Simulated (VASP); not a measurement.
## NbB2: single point with r2SCAN

Crystal: NbB2.

```
Nb B
1.0
     3.15676    0.00000    0.00000
    -1.57838    2.73383    0.00000
     0.00000    0.00000    3.40180
Nb B
1 2
Direct
  0.00000 0.00000 0.00000
  0.33333 0.66667 0.50000
  0.66667 0.33333 0.50000
```

This cell differs from its parent crystal: volume scaled by 1.06, then relaxed in part.

```json
{"Program": "VASP 6.6.1", "Task": "single point", "Functional": "r2SCAN", "Potentials or basis": "VASP PAW PBE potentials, release 64 (Nb_sv, B)", "Cutoff": "520 eV", "k mesh": "18 × 18 × 12", "Occupations": "gaussian, width 0.1 eV", "Spin": "no spin polarisation", "Dipole correction": "no", "Further INCAR settings": "ALGO = Normal; EDIFF = 1e-06; NBANDS = 16"}
```

```
Pressure : -15.4 GPa
```

Stress tensor (GPa, compression positive):
```
-15.37   0.00   0.00
  0.00 -15.37   0.00
  0.00   0.00 -15.49
```

Levels at points of the mesh, in eV from the Fermi level:
```
           k point  band 7  band 8  band 9  band 10  band 11  band 12
(0.00, 0.00, 0.00)   -4.25   -4.19   -3.43     1.17     1.17     3.01
(0.50, 0.00, 0.00)   -5.26   -4.36   -4.35     0.26     1.71     2.47
(0.00, 0.00, 0.50)   -1.95   -1.95   -1.69    -1.69    -1.14    -1.14
(0.50, 0.00, 0.50)   -6.24   -5.80   -3.73     1.97     2.80     3.40
```

Wall time 2.2 min on 1 thread of Intel(R) Xeon(R) 6975P-C (Granite Rapids), on a shared host, peak memory 0.24 GiB.

Caveat: the PAW data sets were made with another functional, which shifts forces and pressure a little.
